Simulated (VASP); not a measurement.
**The (1 0 0) face of GaNi: what the settings do to the level below the vacuum**

Aim: find which settings matter for a slab model of the (1 0 0) face of GaNi, and what they cost. The start is a cell from a database of measured crystal structures.

Main program and level: VASP 6.6.1; PBEsol, spin-polarised from a ferromagnetic start; plane waves and PAW (Ga_d, Ni_pv), in the first sound run; inputs show where later runs differ.

The database entry behind the starting cell differs from later determinations by our own check (about 0.2 % long), so it need not match the best structure at ambient conditions.

## 1. The structure

The cell holds 7 atoms: 4 Ga and 3 Ni. Cell: a = 2.886 Å, b = 2.886 Å, c = 23.658 Å, α = 90.0°, β = 90.0°, γ = 90.0°. It derives from GaNi. The (1 0 0) slab of GaNi, cut from the database cell. Vacuum lies along c.

Structure file:

```xyz
7
Lattice="2.8860 0.0000 0.0000 0.0000 2.8860 0.0000 0.0000 0.0000 23.6580" Properties=species:S:1:pos:R:3
Ga    0.0000    0.0000    7.5000
Ga    0.0000    0.0000   10.3860
Ga    0.0000    0.0000   13.2720
Ga    0.0000    0.0000   16.1580
Ni    1.4430    1.4430    8.9430
Ni    1.4430    1.4430   11.8290
Ni    1.4430    1.4430   14.7150
```

## 2. The base run

The base run sets the number that all others are held against.

Input file INCAR:

```
SYSTEM = Ga4Ni3
PREC = Normal
ENCUT = 450
EDIFF = 1E-06
NELM = 120
ISMEAR = 0
SIGMA = 0.05
LREAL = .FALSE.
ALGO = Normal
GGA = PS
NBANDS = 65
ISPIN = 2
MAGMOM = 0 0 0 0 1 1 1
LMAXMIX = 4
LORBIT = 11
LWAVE = .FALSE.
LCHARG = .FALSE.
KPAR = 4
IDIPOL = 3
LDIPOL = .TRUE.
DIPOL = 0.5 0.5 0.5
LVHAR = .TRUE.
LVACPOTAV = .TRUE.
NEDOS = 1500
```

Input file POSCAR:

```
Ga4Ni3
1.0
    2.8860000000      0.0000000000      0.0000000000
    0.0000000000      2.8860000000      0.0000000000
    0.0000000000      0.0000000000     23.6580000000
Ga Ni
4 3
Direct
    0.0000000000      0.0000000000      0.3170175000
    0.0000000000      0.0000000000      0.4390058300
    0.0000000000      0.0000000000      0.5609941700
    0.0000000000      0.0000000000      0.6829825000
    0.5000000000      0.5000000000      0.3780116700
    0.5000000000      0.5000000000      0.5000000000
    0.5000000000      0.5000000000      0.6219883300
```

Input file KPOINTS:

```
Automatic mesh
0
Gamma
9 9 1
0 0 0
```

The projector-augmented-wave data sets are Ga_d and Ni_pv (PBE family, release 64).

On the command line:

```console
> mpirun -np 4 vasp_std
```

The program printed:

```text
[banner, memory and clock lines left out]
running    4 mpi-ranks, on    1 nodes
 distrk:  each k-point on    1 cores,    4 groups
 distr:  one band on    1 cores,    1 groups

 POSCAR found type information on POSCAR GaNi
 POSCAR found :  2 types and       7 ions
|                                                                             |
|               ----> ADVICE to this user running VASP <----                  |
|                                                                             |
|     You enforced a specific xc type in the INCAR file but a different       |
|     [... a line on the potential file left out ...]
|     I HOPE YOU KNOW WHAT YOU ARE DOING!                                     |
|                                                                             |

 LDA part: xc-table for (Slater+PW92), standard interpolation
 POSCAR, INCAR and KPOINTS ok, starting setup
 FFT: planning ... GRIDC
 FFT: planning ... GRID_SOFT
 FFT: planning ... GRID
 WAVECAR not read
 entering main loop
       N       E                     dE             d eps       ncg     rms          rms(c)
DAV:   1     0.117244772619E+04    0.11724E+04   -0.52008E+04  4973   0.222E+03
DAV:   2     0.130297848061E+03   -0.10421E+04   -0.10009E+04  3916   0.742E+02
DAV:   3    -0.271227821730E+02   -0.15742E+03   -0.15276E+03  4469   0.234E+02
DAV:   4    -0.359821683965E+02   -0.88594E+01   -0.87845E+01  4658   0.571E+01
DAV:   5    -0.362456989813E+02   -0.26353E+00   -0.26331E+00  4920   0.102E+01    0.193E+01
DAV:   6    -0.400731159651E+02   -0.38274E+01   -0.50828E+01  4310   0.619E+01    0.307E+01
DAV:   7    -0.330033882426E+02    0.70697E+01   -0.14212E+01  4544   0.398E+01    0.710E+00
DAV:   8    -0.330009295911E+02    0.24587E-02   -0.39344E+00  5043   0.216E+01    0.802E+00
DAV:   9    -0.326625617882E+02    0.33837E+00   -0.14231E+00  4622   0.121E+01    0.309E+00
DAV:  10    -0.326757347915E+02   -0.13173E-01   -0.26633E-01  4465   0.384E+00    0.200E+00
DAV:  11    -0.327602354079E+02   -0.84501E-01   -0.12548E-01  4235   0.377E+00    0.170E+00
DAV:  12    -0.326301738767E+02    0.13006E+00   -0.40579E-01  4520   0.572E+00    0.166E+00
DAV:  13    -0.326182728684E+02    0.11901E-01   -0.98920E-02  4874   0.281E+00    0.777E-01
DAV:  14    -0.327062589539E+02   -0.87986E-01   -0.28451E-02  4063   0.214E+00    0.587E-01
DAV:  15    -0.328240303578E+02   -0.11777E+00   -0.35990E-02  4056   0.641E-01    0.386E-01
DAV:  16    -0.328723695439E+02   -0.48339E-01   -0.10466E-02  4182   0.454E-01    0.268E-01
DAV:  17    -0.329034771499E+02   -0.31108E-01   -0.10869E-02  4550   0.451E-01    0.202E-01
DAV:  18    -0.329136642087E+02   -0.10187E-01   -0.71812E-03  4386   0.370E-01    0.151E-01
DAV:  19    -0.329125994369E+02    0.10648E-02   -0.55145E-03  4199   0.285E-01    0.101E-01
DAV:  20    -0.329451938307E+02   -0.32594E-01   -0.14128E-03  4274   0.117E-01    0.933E-02
DAV:  21    -0.329771714060E+02   -0.31978E-01   -0.38262E-03  4037   0.149E-01    0.695E-02
DAV:  22    -0.330018280974E+02   -0.24657E-01   -0.96505E-04  4373   0.967E-02    0.566E-02
DAV:  23    -0.330296952523E+02   -0.27867E-01   -0.61027E-04  4220   0.766E-02    0.349E-02
DAV:  24    -0.330452485301E+02   -0.15553E-01   -0.36352E-04  4473   0.556E-02    0.181E-02
DAV:  25    -0.330468672004E+02   -0.16187E-02   -0.45901E-05  4341   0.340E-02    0.106E-02
DAV:  26    -0.330475565181E+02   -0.68932E-03   -0.11826E-05  3416   0.131E-02    0.828E-03
DAV:  27    -0.330477034051E+02   -0.14689E-03   -0.14320E-05  3346   0.124E-02    0.381E-03
DAV:  28    -0.330477275143E+02   -0.24109E-04   -0.26159E-06  2831   0.786E-03    0.222E-03
DAV:  29    -0.330477394086E+02   -0.11894E-04   -0.14001E-06  2709   0.526E-03    0.134E-03
DAV:  30    -0.330477434158E+02   -0.40072E-05   -0.33493E-07  2589   0.411E-03    0.792E-04
DAV:  31    -0.330477459689E+02   -0.25531E-05   -0.23309E-07  2571   0.319E-03    0.465E-04
DAV:  32    -0.330477475545E+02   -0.15856E-05   -0.22956E-07  2546   0.291E-03    0.263E-04
DAV:  33    -0.330477478052E+02   -0.25073E-06   -0.91530E-08  2533   0.236E-03
|                                                                             |
|           W    W    AA    RRRRR   N    N  II  N    N   GGGG   !!!           |
|           W    W   A  A   R    R  NN   N  II  NN   N  G    G  !!!           |
|           W    W  A    A  R    R  N N  N  II  N N  N  G       !!!           |
|           W WW W  AAAAAA  RRRRR   N  N N  II  N  N N  G  GGG   !            |
|           WW  WW  A    A  R   R   N   NN  II  N   NN  G    G                |
|           W    W  A    A  R    R  N    N  II  N    N   GGGG   !!!           |
|                                                                             |
|     Did not find any points to average over, which means that no vacuum     |
|     field-free region was found. Please increase the size of  your cell     |
|     in the dimension of the dipole correction to obtain accurate            |
|     workfunction values.                                                    |
|                                                                             |

   1 F= -.33047748E+02 E0= -.33045051E+02  d E =-.539415E-02  mag=    -0.0000
```

Elapsed: 47 s, on 4 MPI ranks of Intel Xeon 6975P-C (Granite Rapids), shared host; peak memory 1.4 GiB.

The logs omit lines about the potential files and the build; timing stands in the text.

Parts of OUTCAR (step 2):

```text
ion  position               nearest neighbor table
   1  0.000  0.000  0.317-   5 2.50   5 2.50   5 2.50   5 2.50   2 2.89
   2  0.000  0.000  0.439-   5 2.50   5 2.50   5 2.50   5 2.50   6 2.50   6 2.50   6 2.50   6 2.50
                             1 2.89   3 2.89
   3  0.000  0.000  0.561-   7 2.50   7 2.50   7 2.50   7 2.50   6 2.50   6 2.50   6 2.50   6 2.50
                             4 2.89   2 2.89
   4  0.000  0.000  0.683-   7 2.50   7 2.50   7 2.50   7 2.50   3 2.89
   5  0.500  0.500  0.378-   2 2.50   2 2.50   2 2.50   2 2.50   1 2.50   1 2.50   1 2.50   1 2.50

  LATTYP: Found a simple tetragonal cell.
 ALAT       =     2.8860000000
 C/A-ratio  =     8.1975051975

 Subroutine GETGRP returns: Found 16 space group operations
 (whereof 16 operations were pure point group operations)

The static configuration has the point symmetry D_4h.

 Found     15 irreducible k-points:

   k-points           NKPTS =     15   k-points in BZ     NKDIM =     15   number of bands    NBANDS=     65

   dimension x,y,z NGX =    16 NGY =   16 NGZ =  126
   dimension x,y,z NGXF=    32 NGYF=   32 NGZF=  252

   ENCUT  =  450.0 eV  33.07 Ry    5.75 a.u.   4.99  4.99 40.92*2*pi/ulx,y,z

   NELECT =     100.0000    total number of electrons

 k-points in reciprocal lattice and weights: Automatic mesh
   0.00000000  0.00000000  0.00000000       0.012
   0.11111111  0.00000000  0.00000000       0.049
   0.22222222  0.00000000  0.00000000       0.049
   0.33333333  0.00000000  0.00000000       0.049
   0.44444444  0.00000000  0.00000000       0.049
   0.11111111  0.11111111  0.00000000       0.049
   0.22222222  0.11111111  0.00000000       0.099
   0.33333333  0.11111111  0.00000000       0.099
   0.44444444  0.11111111  0.00000000       0.099
[...]
0.44444444  0.33333333  0.00000000       0.099
   0.44444444  0.44444444  0.00000000       0.049

 dipolmoment           0.000000      0.000000     -0.000000 electrons x Angstroem

 average (electrostatic) potential at core
       1 -68.8171       2 -68.9583       3 -68.9583       4 -68.8171       5 -85.6502
       6 -85.6164       7 -85.6502

 E-fermi :   1.2822

 spin component 1
 k-point     1 :       0.0000    0.0000    0.0000
  band No.  band energies     occupation
    ...
     46      -0.1028      1.00000
     47      -0.1028      1.00000
     48      -0.0600      1.00000
     49       0.5990      1.00000
     50       0.7557      1.00000
     51       2.0410      0.00000
     52       4.0745      0.00000
     53       5.4592      0.00000
     54       6.0069      0.00000
     55       6.6525      0.00000
    ...

 k-point     2 :       0.1111    0.0000    0.0000
  band No.  band energies     occupation
    ...
     46      -0.1976      1.00000
     47      -0.1449      1.00000
     48      -0.1252      1.00000
     49       0.6218      1.00000
     50       0.8877      1.00000
     51       2.2967      0.00000
     52       4.3578      0.00000
     53       4.9487      0.00000
     54       5.6765      0.00000
     55       5.9459      0.00000
    ...

 k-point     3 :       0.2222    0.0000    0.0000
  band No.  band energies     occupation
    ...
     46      -0.3864      1.00000
     47      -0.2541      1.00000
     48      -0.1514      1.00000
     49       0.6758      1.00000
     50       1.2337      0.91489
     51       2.4841      0.00000
     52       2.8334      0.00000
     53       3.2023      0.00000
     54       4.7212      0.00000
     55       5.2354      0.00000
    ...

 k-point     4 :       0.3333    0.0000    0.0000
  band No.  band energies     occupation
    ...
     46      -0.4644      1.00000
     47      -0.3076      1.00000
     48      -0.1365      1.00000
     49       0.7232      1.00000
     50       1.0787      1.00000
     51       1.3119      0.20068
     52       1.5385      0.00000
     53       1.8252      0.00000
     54       3.9371      0.00000
     55       4.5604      0.00000
    ...

 k-point     5 :       0.4444    0.0000    0.0000
  band No.  band energies     occupation
    ...
     49       0.6282      1.00000
     50       0.6939      1.00000
     51       0.7090      1.00000
     52       1.0381      1.00000
     53       1.0879      1.00000
     54       3.8751      0.00000
     55       4.7369      0.00000
     56       5.9381      0.00000
     57       6.5679      0.00000
     58       8.0471      0.00000
    ...

 k-point     6 :       0.1111    0.1111    0.0000
  band No.  band energies     occupation
    ...
     46      -0.2743      1.00000
     47      -0.2514      1.00000
     48      -0.1976      1.00000
     49       0.6539      1.00000
     50       1.0388      1.00000
     51       2.5560      0.00000
     52       4.6362      0.00000
     53       5.1439      0.00000
     54       5.3751      0.00000
     55       5.8952      0.00000
    ...

  Total       -2.7688676     -2.7688676     -0.2558072      0.0000000      0.0000000     -0.0000000
  in kB      -22.5134517    -22.5134517     -2.0799486      0.0000000      0.0000000     -0.0000000
  external PRESSURE =     -15.7022840 kB  Pullay stress =       0.0000000 kB

  energy-cutoff  :      450.00
  volume of cell :      197.05
      direct lattice vectors                 reciprocal lattice vectors
     2.886000000  0.000000000  0.000000000     0.346500347  0.000000000  0.000000000
     0.000000000  2.886000000  0.000000000     0.000000000  0.346500347  0.000000000
     0.000000000  0.000000000 23.658000000     0.000000000  0.000000000  0.042269000

 POSITION                                       TOTAL-FORCE (eV/Angst)
 -----------------------------------------------------------------------------------
      0.00000      0.00000      7.50000         0.000000      0.000000     -0.082531
      0.00000      0.00000     10.38600         0.000000     -0.000000     -0.030666
      0.00000      0.00000     13.27200        -0.000000     -0.000000      0.030666
      0.00000      0.00000     16.15800        -0.000000     -0.000000      0.082531
      1.44300      1.44300      8.94300        -0.000000      0.000000      0.086067
      1.44300      1.44300     11.82900         0.000000     -0.000000      0.000000
      1.44300      1.44300     14.71500         0.000000     -0.000000     -0.086067
 -----------------------------------------------------------------------------------
    total drift:                                0.000000      0.000000      0.000000

  FREE ENERGIE OF THE ION-ELECTRON SYSTEM (eV)
  ---------------------------------------------------
  free  energy   TOTEN  =       -33.0477478052 eV

  energy  without entropy=      -33.0423536511  energy(sigma->0) =      -33.04505073

 vacuum level on the upper side and lower side of the slab         5.733         5.733

 total charge
# of ion       s       p       d       tot
------------------------------------------
    1        0.939   0.676   9.978  11.593
    2        0.845   0.869  10.041  11.754
    3        0.845   0.869  10.041  11.754
    4        0.939   0.676   9.978  11.593
    5        0.288   6.213   8.103  14.604
    6        0.278   6.219   8.114  14.611
    7        0.288   6.213   8.103  14.604
--------------------------------------------------
tot          4.421  21.735  64.358  90.514

 magnetization (x)
# of ion       s       p       d       tot
------------------------------------------
    1       -0.000  -0.000  -0.000  -0.000
    2       -0.000   0.000   0.000  -0.000
    3       -0.000   0.000   0.000  -0.000
    4       -0.000  -0.000  -0.000  -0.000
    5       -0.000  -0.000  -0.000  -0.000
    6       -0.000  -0.000   0.000   0.000
    7       -0.000  -0.000  -0.000  -0.000
--------------------------------------------------
tot         -0.000  -0.000  -0.000  -0.000

[... 6 further parts left out ...]
```

The moments of the start collapse, so the state is non-magnetic; other starts or orders were not tried. LASPH is off, so gradient terms of the non-spherical density inside the spheres are left out; for open d or f shells this can shift gaps and moments. The PAW data sets were made with PBE, which is usual practice but a small mismatch for other functionals.

Numbers from this step:

```yaml
electronic_cycles: 33
electrons: 100
free_energy_toten: -33.05 eV
energy_at_zero_smearing: -33.05 eV
fermi_energy: 1.282 eV
labelled_metallic_from_the_levels_on_this_mesh: yes
dipole_moment: 0, 0, 0 e·Å
vacuum_levels: 5.733, 5.733 eV
work_functions_of_the_upper_and_lower_face: 4.451, 4.451 eV
highest_filled_level_below_the_vacuum: 4.451 eV
```

The spin moment in the PAW sphere vanishes on all atoms.

The planar average of the electrostatic potential oscillates, so the rows of the table below give means over windows of 1 Å about each position, cut where the curve ends. Its maxima inside the range that stand out by 2 % of the span (Å: eV): 8.3: -6.15, 9.6: -6.09, 11.2: -6.12, 12.5: -6.12, 14.1: -6.09, 15.4: -6.15. Its minima: 7.5: -11.1, 8.9: -10.3, 10.4: -11.4, 11.8: -10.2, 13.2: -11.4, 14.7: -10.3, 16.1: -11.1.

Zero at the Fermi level. Table of planar average of the electrostatic potential by height; means over each step:

height (Å), planar average of the electrostatic potential (eV) and a bar from the least value:
```
        0        4.5 ##############################
        1        4.5 ##############################
        2        4.5 ##############################
        3        4.5 ##############################
        4        4.4 ##############################
        5        4.4 ##############################
        6        3.2 ###########################
        7       -5.7 ########
        8       -8.3 ###
        9       -8.7 ##
       10       -8.9 #
       11       -8.0 ###
       12       -8.6 ##
       13       -9.5 
       14       -7.7 ####
       15       -8.3 ###
       16       -9.6 
       17       -1.4 #################
       18        3.9 #############################
       19        4.4 ##############################
       20        4.4 ##############################
       21        4.5 ##############################
       22        4.5 ##############################
       23        4.5 ##############################
```

Density of states in the PAW spheres, an atom over height of the layer and energy from the Fermi level.

Values in states/eV, 22 rows by 7 columns, each cell a mean:
```
0.45 0.56 0.19 0.40 0.19 0.56 0.45
0.43 0.95 0.20 0.80 0.20 0.95 0.43
0.29 1.70 0.12 1.45 0.12 1.70 0.29
0.07 0.60 0.04 0.71 0.04 0.60 0.07
0.07 1.22 0.05 1.41 0.05 1.22 0.07
0.11 4.70 0.14 5.43 0.14 4.70 0.11
0.11 4.29 0.18 4.26 0.18 4.29 0.11
0.18 2.32 0.14 2.37 0.14 2.32 0.18
0.33 2.52 0.26 2.18 0.26 2.52 0.33
0.27 1.32 0.27 1.04 0.27 1.32 0.27
0.19 0.85 0.33 0.85 0.33 0.85 0.19
0.09 0.36 0.24 0.52 0.24 0.36 0.09
0.06 0.23 0.23 0.41 0.23 0.23 0.06
0.10 0.18 0.14 0.20 0.14 0.18 0.10
0.21 0.21 0.17 0.16 0.17 0.21 0.21
0.12 0.13 0.12 0.10 0.12 0.13 0.12
0.28 0.17 0.21 0.18 0.21 0.17 0.28
0.24 0.14 0.21 0.12 0.21 0.14 0.24
0.18 0.06 0.11 0.05 0.11 0.06 0.18
0.17 0.08 0.24 0.08 0.24 0.08 0.17
0.26 0.08 0.20 0.07 0.20 0.08 0.26
0.13 0.04 0.20 0.06 0.20 0.04 0.13
```
Columns: height of the layer (Å) from 7.5 to 16.2; rows upwards: energy from the Fermi level (eV) from -7.9 to 0.5.

Force by atom:

| atom | x (eV/Å) | y (eV/Å) | z (eV/Å) | size |
| --- | --- | --- | --- | --- |
| Ga1 | 0.0000 | 0.0000 | -0.0825 | 0.0825 |
| Ga2 | 0.0000 | 0.0000 | -0.0307 | 0.0307 |
| Ga3 | 0.0000 | 0.0000 | 0.0307 | 0.0307 |
| Ga4 | 0.0000 | 0.0000 | 0.0825 | 0.0825 |
| Ni5 | 0.0000 | 0.0000 | 0.0861 | 0.0861 |
| Ni6 | 0.0000 | 0.0000 | 0.0000 | 0.0000 |
| Ni7 | 0.0000 | 0.0000 | -0.0861 | 0.0861 |

The highest filled level lies 4.45 eV below the vacuum at the upper face.

Only the dipole across the slab is computed (IDIPOL = 3); zeros along the plane are no results.

The map of layer states is cut here 0.5 eV above the Fermi level, so it leaves out the states above that.

[end of part 1 of 6]

[Lines on the potential files, build, host, timing and source positions are cut from VASP's logs without a mark.]

[Logs are printed without paths, hosts, clocks, repeated set-up lines and the standing remarks that a program may print on its own settings, such as how far it seeks lower states.]

[Hosts, paths, dates, database ids (printed as entryN), source tags and the programs' standing remarks are cut or masked in the printed files.]

[In band tables of VASP the shares of atoms and orbitals are scaled to a sum of 1 inside the atoms' spheres.]

[Runs that stopped without an error message from VASP are left out.]
